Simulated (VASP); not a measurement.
# NaSi15C16 (a cell with a defect) in VASP: single point with PBE

Aim: the single point of NaSi15C16 (a cell with a defect) with PBE.

Program: VASP 6.6.1. These are calculated values, not measurements. Logs are shortened: lines on timing, memory, paths and dates and some standing lists are left out, and cuts for length are marked.

## (1) The cell of the first run

The cell holds a defect, 32 atoms: a = 6.188 Å, b = 6.188 Å, c = 10.129 Å, α = 90.00°, β = 90.00°, γ = 120.00°.

## (2) Single point, PBE

INCAR reads:

```
PREC     = Accurate       # precision mode
ENCUT    = 520            # plane-wave cutoff, eV
EDIFF    = 1E-6           # SCF threshold, eV
ISMEAR   = -1             # smearing method
SIGMA    = 0.01           # smearing width, eV
LREAL    = Auto         
LASPH    = T              # aspherical terms in the spheres
NELM     = 120            # most SCF steps
ALGO     = Normal         # electronic algorithm
ISIF     = 2              # what is computed and relaxed
LWAVE    = F              # write WAVECAR
LCHARG   = T              # write CHGCAR
GGA      = PE             # functional
LELF     = T              # ELF
LVHAR    = T            
NBANDS   = 88             # bands
NELECT   = 132.0        
GGA_COMPAT= F
```

KPOINTS reads:

```
Automatic mesh
0
Gamma
  1 1 1
  0.25 0.25 0.25
```

POSCAR reads:

```
NaSi15C16
1.0
    6.1879230296      0.0000000560      0.0000000000
   -3.0939615633      5.3588985123      0.0000000000
    0.0000000000      0.0000000000     10.1287833600
Si Na C
15 1 16
Direct
    0.3384340493      0.1673574535      0.9375429385
   -0.0016430125     -0.0176337185      0.6919701902
    0.0073714032      0.0141424995      0.1868228748
    0.3399171624      0.6703129816      0.9377151555
    0.2151047290      0.8678277361      0.4231059915
    0.0032032136      0.5209286742      0.6917620158
    0.0091128924      0.5040641127      0.1882178908
    0.8460094654      0.1739098402      0.9345394246
    0.6531619899      0.3524996117      0.4379598125
    0.5089470197      0.0047373446      0.6857990804
    0.5145922815      0.0106156097      0.1849673479
    0.8333623750      0.6658944015      0.9420803021
    0.6483768675      0.7990012482      0.4379850336
    0.4925019489      0.4943675584      0.6845647689
    0.4923931757      0.4989505846      0.1876773995
    0.0629697600      0.2850358682      0.4566996484
    0.3353728043      0.1613028473      0.7509133025
    0.1659501913      0.3387545909      0.2398868494
   -0.0406398964     -0.1301520597      0.5149174707
    0.0032399112      0.0006926299     -0.0011750045
    0.3386402252      0.6717757354      0.7501258194
    0.1800893998      0.8481387785      0.2417496746
   -0.0278356056      0.6031046114      0.5146229032
    0.0054822796      0.5065158831     -0.0003738803
    0.8473463166      0.1740409293      0.7425347194
    0.6721962837      0.3444477741      0.2499222035
    0.5343877808      0.0185629220      0.4996764751
    0.5121255702      0.0071715799     -0.0017693956
    0.8217150909      0.6584695150      0.7617837711
    0.6693754071      0.8351617165      0.2492224062
    0.4731003725      0.4844586315      0.5058735308
    0.5021985737      0.5007349489      0.0007119347
```

Potentials or basis: VASP PAW PBE potentials, release 64 (Si, Na_pv, C).

Launch:

```
> cat potpaw_PBE.64/Si/POTCAR potpaw_PBE.64/Na_pv/POTCAR potpaw_PBE.64/C/POTCAR > POTCAR
> mpirun -np 1 vasp_std > vasp.out
```

OUTCAR:

```text
PREC = Accurate
   ENCUT = 520
   EDIFF = 1E-6
   ISMEAR = -1
   LREAL = Auto
   LASPH = T
   NELM = 120
   ISIF = 2
   GGA = PE
   NELECT = 132.0

 ion  position               nearest neighbor table
   1  0.338  0.167  0.938-  17 1.89  28 1.89  32 1.90  20 1.90   8 3.07  12 3.07  11 3.08   4 3.08
                             2 3.08   3 3.09  15 3.10  14 3.10   4 3.11  10 3.11  12 3.11   8 3.12
   2  0.998  0.982  0.692-  29 1.88  19 1.89  17 1.90  25 1.91   6 2.87  16 2.93  12 3.05   8 3.07
                            14 3.08   1 3.08  10 3.09  10 3.10  14 3.12
   3  0.007  0.014  0.187-  18 1.82  22 1.90  20 1.91  30 1.92  15 3.00   7 3.03  11 3.04   5 3.06
                             8 3.08   1 3.09  12 3.10
   4  0.340  0.670  0.938-  32 1.89  24 1.90  21 1.90  28 1.91   8 3.06  12 3.07  15 3.07   6 3.08
                             1 3.08   7 3.10  11 3.10   1 3.11  14 3.11  10 3.12  12 3.12   8 3.12
   5  0.215  0.868  0.423-  23 1.83  19 1.84  22 1.85  27 1.88   9 2.87  11 2.90  13 2.92   3 3.06
                             7 3.08  10 3.09
   6  0.003  0.521  0.692-  29 1.86  21 1.90  23 1.90  25 1.93   2 2.87  16 2.91  12 3.05  10 3.06
                             4 3.08  14 3.08   8 3.08  14 3.11  10 3.13
   7  0.009  0.504  0.188-  18 1.80  24 1.91  26 1.91  22 1.92  15 3.01   3 3.03  11 3.06   5 3.08
                            12 3.08   4 3.10   8 3.12  11 3.13
   8  0.846  0.174  0.935-  20 1.89  24 1.90  28 1.90  25 1.94   4 3.06   1 3.07   2 3.07   3 3.08
                             6 3.08  12 3.09  11 3.10  10 3.10  12 3.11   7 3.12   1 3.12   4 3.12
   9  0.653  0.352  0.438-  31 1.81  26 1.91  27 1.92  23 1.96  16 2.77  13 2.78   5 2.87  14 2.98
                            15 3.02  10 3.13
  10  0.509  0.005  0.686-  17 1.89  27 1.89  21 1.90  25 1.90   6 3.06  14 3.08   5 3.09   2 3.09
                             8 3.10   2 3.10  14 3.11   1 3.11   4 3.12  13 3.12   6 3.13   9 3.13
  11  0.515  0.011  0.185-  22 1.88  30 1.89  28 1.89  26 1.91   5 2.90   3 3.04   7 3.06   1 3.08
                            15 3.09   8 3.10   4 3.10  15 3.10   7 3.13
  12  0.833  0.666  0.942-  29 1.83  24 1.87  32 1.87  20 1.88   6 3.05   2 3.05   4 3.07   1 3.07
                             7 3.08   8 3.09  15 3.09   3 3.10   8 3.11   1 3.11   4 3.12
  13  0.648  0.799  0.438-  31 1.82  19 1.91  27 1.92  30 1.92   9 2.78  16 2.82   5 2.92  14 2.98
                            15 3.00  10 3.12
  14  0.493  0.494  0.685-  31 1.81  21 1.90  17 1.91  29 1.93   9 2.98  13 2.98   2 3.08  10 3.08
                             6 3.08   1 3.10  10 3.11   4 3.11   6 3.11   2 3.12
  15  0.492  0.499  0.188-  18 1.83  32 1.89  26 1.90  30 1.91   3 3.00  13 3.00   7 3.01   9 3.02
                             4 3.07  12 3.09  11 3.09   1 3.10  11 3.10
  16  0.063  0.285  0.457-  31 2.25  18 2.26  23 2.37  19 2.39   9 2.77  13 2.82   6 2.91   2 2.93

  17  0.335  0.161  0.751-  10 1.89   1 1.89   2 1.90  14 1.91
  18  0.166  0.339  0.240-   7 1.80   3 1.82  15 1.83  16 2.26
  19  0.959  0.870  0.515-  23 1.69   5 1.84   2 1.89  13 1.91  16 2.39
  20  0.003  0.001  0.999-  12 1.88   8 1.89   1 1.90   3 1.91
  21  0.339  0.672  0.750-   6 1.90  14 1.90  10 1.90   4 1.90
  22  0.180  0.848  0.242-   5 1.85  11 1.88   3 1.90   7 1.92
  23  0.972  0.603  0.515-  19 1.69   5 1.83   6 1.90   9 1.96  16 2.37
[... 200 lines left out ...]
   EMIN   =  10.00;   EMAX   =-10.00  energy-range for DOS
   EFERMI =   0.00;   METHOD = LEGACY
   ISMEAR =    -1;   SIGMA  =   0.01  broadening in eV -4-tet -1-fermi 0-gaus
   EFERMI_NEDOS =   21; number of points for ismear=-14 and -15
   IALGO  =     38    algorithm
   IMIX   =      4    mixing-type and parameters
     AMIX     =   0.40;   BMIX     =  1.00
     AMIX_MAG =   1.60;   BMIX_MAG =  1.00
  volume/ion in A,a.u.               =      10.50        70.83
  Fermi-wavevector in a.u.,A,eV,Ry     =   1.199150  2.266065 19.564648  1.437961
  Thomas-Fermi vector in A             =   2.335020
   LORBIT       =      0    0 simple, 1 ext, 2 COOP (PROOUT), +10 PAW based schemes
   GGA     = PE    functional components
[... 5 lines left out ...]
 non-spin polarized calculation
  energy-cutoff  :      520.00
  volume of cell :      335.88
 maximum number of plane-waves:      9024
 NGX is ok and might be reduce to    48
   NGX = 23   NGY = 23   NGZ = 37

 number of electron     131.9999997 magnetization

 Free energy of the ion-electron system (eV)
  ---------------------------------------------------
  ext. energy  EPLUGINS =         0.00000000
  ---------------------------------------------------
  free energy    TOTEN  =      -227.39178932 eV

  energy without entropy =     -227.39178932  energy(sigma->0) =     -227.39178932

 E-fermi :   8.6586     XC(G=0): -11.2826

 val. band max:        8.4306947406   @ k =  -0.2500  -0.2500   0.2500
 cond. band min:      10.7781398353   @ k =  -0.2500   0.5000   0.2500
 fundamental gap:      2.3474450947
 Fermi energy:         8.6586059184

 k-point     1 :       0.2500    0.2500    0.2500
  band No.  band energies     occupation
      1     -14.4130      2.00000
      2     -14.3858      2.00000
      3     -14.3810      2.00000
      4      -7.1998      2.00000
      5      -6.6031      2.00000
      6      -6.1511      2.00000
[... 475 lines left out ...]
     77      13.1098      0.00000
     78      13.2326      0.00000
 [bands above 78 left out]

------------------------ aborting loop because EDIFF is reached ----------------------------------------

  FORCE on cell =-STRESS in cart. coord.  units (eV):
  Direction    XX          YY          ZZ          XY          YZ          ZX
  --------------------------------------------------------------------------------------
  -------------------------------------------------------------------------------------
  Total       13.8261502      7.3173925     30.1741692      2.6591576     -1.4130959     -1.1930971
  in kB       65.9529357     34.9051265    143.9355870     12.6846045     -6.7406921     -5.6912629
  external PRESSURE =      81.5978831 kB  Pullay stress =       0.0000000 kB

 VOLUME and BASIS-vectors are now :
 -----------------------------------------------------------------------------
  energy-cutoff  :      520.00
  volume of cell :      335.88
      direct lattice vectors                 reciprocal lattice vectors
     6.187923030  0.000000056  0.000000000     0.161605112  0.093302757  0.000000000
    -3.093961563  5.358898512  0.000000000    -0.000000002  0.186605511  0.000000000
     0.000000000  0.000000000 10.128783360     0.000000000  0.000000000  0.098728541

 POSITION                                       TOTAL-FORCE (eV/Angst)
 -----------------------------------------------------------------------------------
      1.57641      0.89685      9.49617        -0.120962      0.069093      0.042002
      3.13835      5.26440      7.00882         0.165313     -0.156346     -0.004510
      0.00186      0.07579      1.89229        -0.089686      0.086103      0.060040
      0.02946      3.59214      9.49791        -0.082044      0.074900     -0.035250
     -1.35397      4.65060      4.28555        -0.047005     -0.177626      0.130554
     -1.59191      2.79160      7.00671         0.070555     -0.064933     -0.120208
[... 24 lines left out ...]
      1.42861      2.59616      5.12388        -0.091750      0.053713      0.066585
      1.55831      2.68339      0.00721         0.057363      0.013972      0.029939
 -----------------------------------------------------------------------------------
    total drift:                               -0.019901     -0.012648      0.014064

  FREE ENERGIE OF THE ION-ELECTRON SYSTEM (eV)
  ---------------------------------------------------
  free  energy   TOTEN  =      -227.3917893233 eV

  energy  without entropy=     -227.3917893233  energy(sigma->0) =     -227.39178932
```

OSZICAR:

```text
N       E                     dE             d eps       ncg     rms          rms(c)
DAV:   1     0.558728505760E+03    0.55873E+03   -0.60451E+04  1056   0.140E+03
DAV:   2    -0.188437716059E+03   -0.74717E+03   -0.70367E+03  1232   0.275E+02
DAV:   3    -0.253246589211E+03   -0.64809E+02   -0.63949E+02  1216   0.851E+01
DAV:   4    -0.255896049570E+03   -0.26495E+01   -0.26294E+01  1336   0.178E+01
DAV:   5    -0.256011353877E+03   -0.11530E+00   -0.11518E+00  1456   0.361E+00    0.342E+01
DAV:   6    -0.227916501455E+03    0.28095E+02   -0.90287E+01  1216   0.234E+01    0.153E+01
DAV:   7    -0.227582465473E+03    0.33404E+00   -0.10537E+01  1440   0.920E+00    0.678E+00
DAV:   8    -0.227417932339E+03    0.16453E+00   -0.10509E+00  1208   0.287E+00    0.257E+00
DAV:   9    -0.227388596735E+03    0.29336E-01   -0.17046E-01  1248   0.143E+00    0.469E-01
DAV:  10    -0.227391024108E+03   -0.24274E-02   -0.41171E-02  1248   0.556E-01    0.284E-01
DAV:  11    -0.227391471299E+03   -0.44719E-03   -0.45740E-03  1264   0.223E-01    0.146E-01
DAV:  12    -0.227391766718E+03   -0.29542E-03   -0.80122E-04  1296   0.990E-02    0.417E-02
DAV:  13    -0.227391789222E+03   -0.22505E-04   -0.10784E-04  1400   0.359E-02    0.146E-02
DAV:  14    -0.227391788843E+03    0.37962E-06   -0.15998E-05  1264   0.141E-02    0.642E-03
DAV:  15    -0.227391789323E+03   -0.48061E-06   -0.40775E-06  1176   0.623E-03
   1 F= -.22739179E+03 E0= -.22739179E+03  d E =-.212522E-10
```

Wall time 9.4 min (1 thread of Intel Xeon 8481C, shared host); peak memory 0.47 GiB.

What came out:

```yaml
Free_energy: -227.3918 eV
Largest_force: 0.519 eV/Å
```

Forces on the atoms (eV/Å):
```
Si  -0.121  0.069  0.042
Si   0.165 -0.156 -0.005
Si  -0.090  0.086  0.060
Si  -0.082  0.075 -0.035
Si  -0.047 -0.178  0.131
Si   0.071 -0.065 -0.120
Si  -0.102  0.107 -0.080
Si  -0.104  0.055 -0.032
Si   0.223  0.351  0.103
Si   0.112 -0.042 -0.001
Si  -0.130  0.107 -0.017
Si  -0.143  0.082 -0.015
Si   0.007  0.018 -0.074
Si   0.068 -0.022  0.004
Si  -0.124  0.010  0.043
Na   0.052 -0.018 -0.024
C   -0.174  0.101 -0.130
C    0.270 -0.152 -0.030
C    0.468  0.184  0.012
C    0.066 -0.056 -0.003
C   -0.160  0.047  0.129
C    0.188 -0.202 -0.050
C   -0.355 -0.371 -0.078
C    0.009 -0.096 -0.023
C   -0.156  0.068  0.054
C    0.100 -0.129 -0.051
C   -0.118 -0.025 -0.003
C    0.063 -0.078 -0.023
C   -0.143  0.214  0.003
C    0.221 -0.052  0.115
C   -0.092  0.054  0.067
C    0.057  0.014  0.030
```

Levels at points of the mesh, in eV from the Fermi level:
```csv
k point,band 64,band 65,band 66,band 67,band 68,band 69
"(0.25, 0.25, 0.25)",-1.77,-1.12,-0.34,2.39,2.68,2.80
```

Caveat: the k points lie up to 0.59 Å⁻¹ apart; the cell carries a net charge on a neutralising background, which shifts energy and pressure; the cell is charged against a uniform background, so pressure and absolute levels hang on convention.
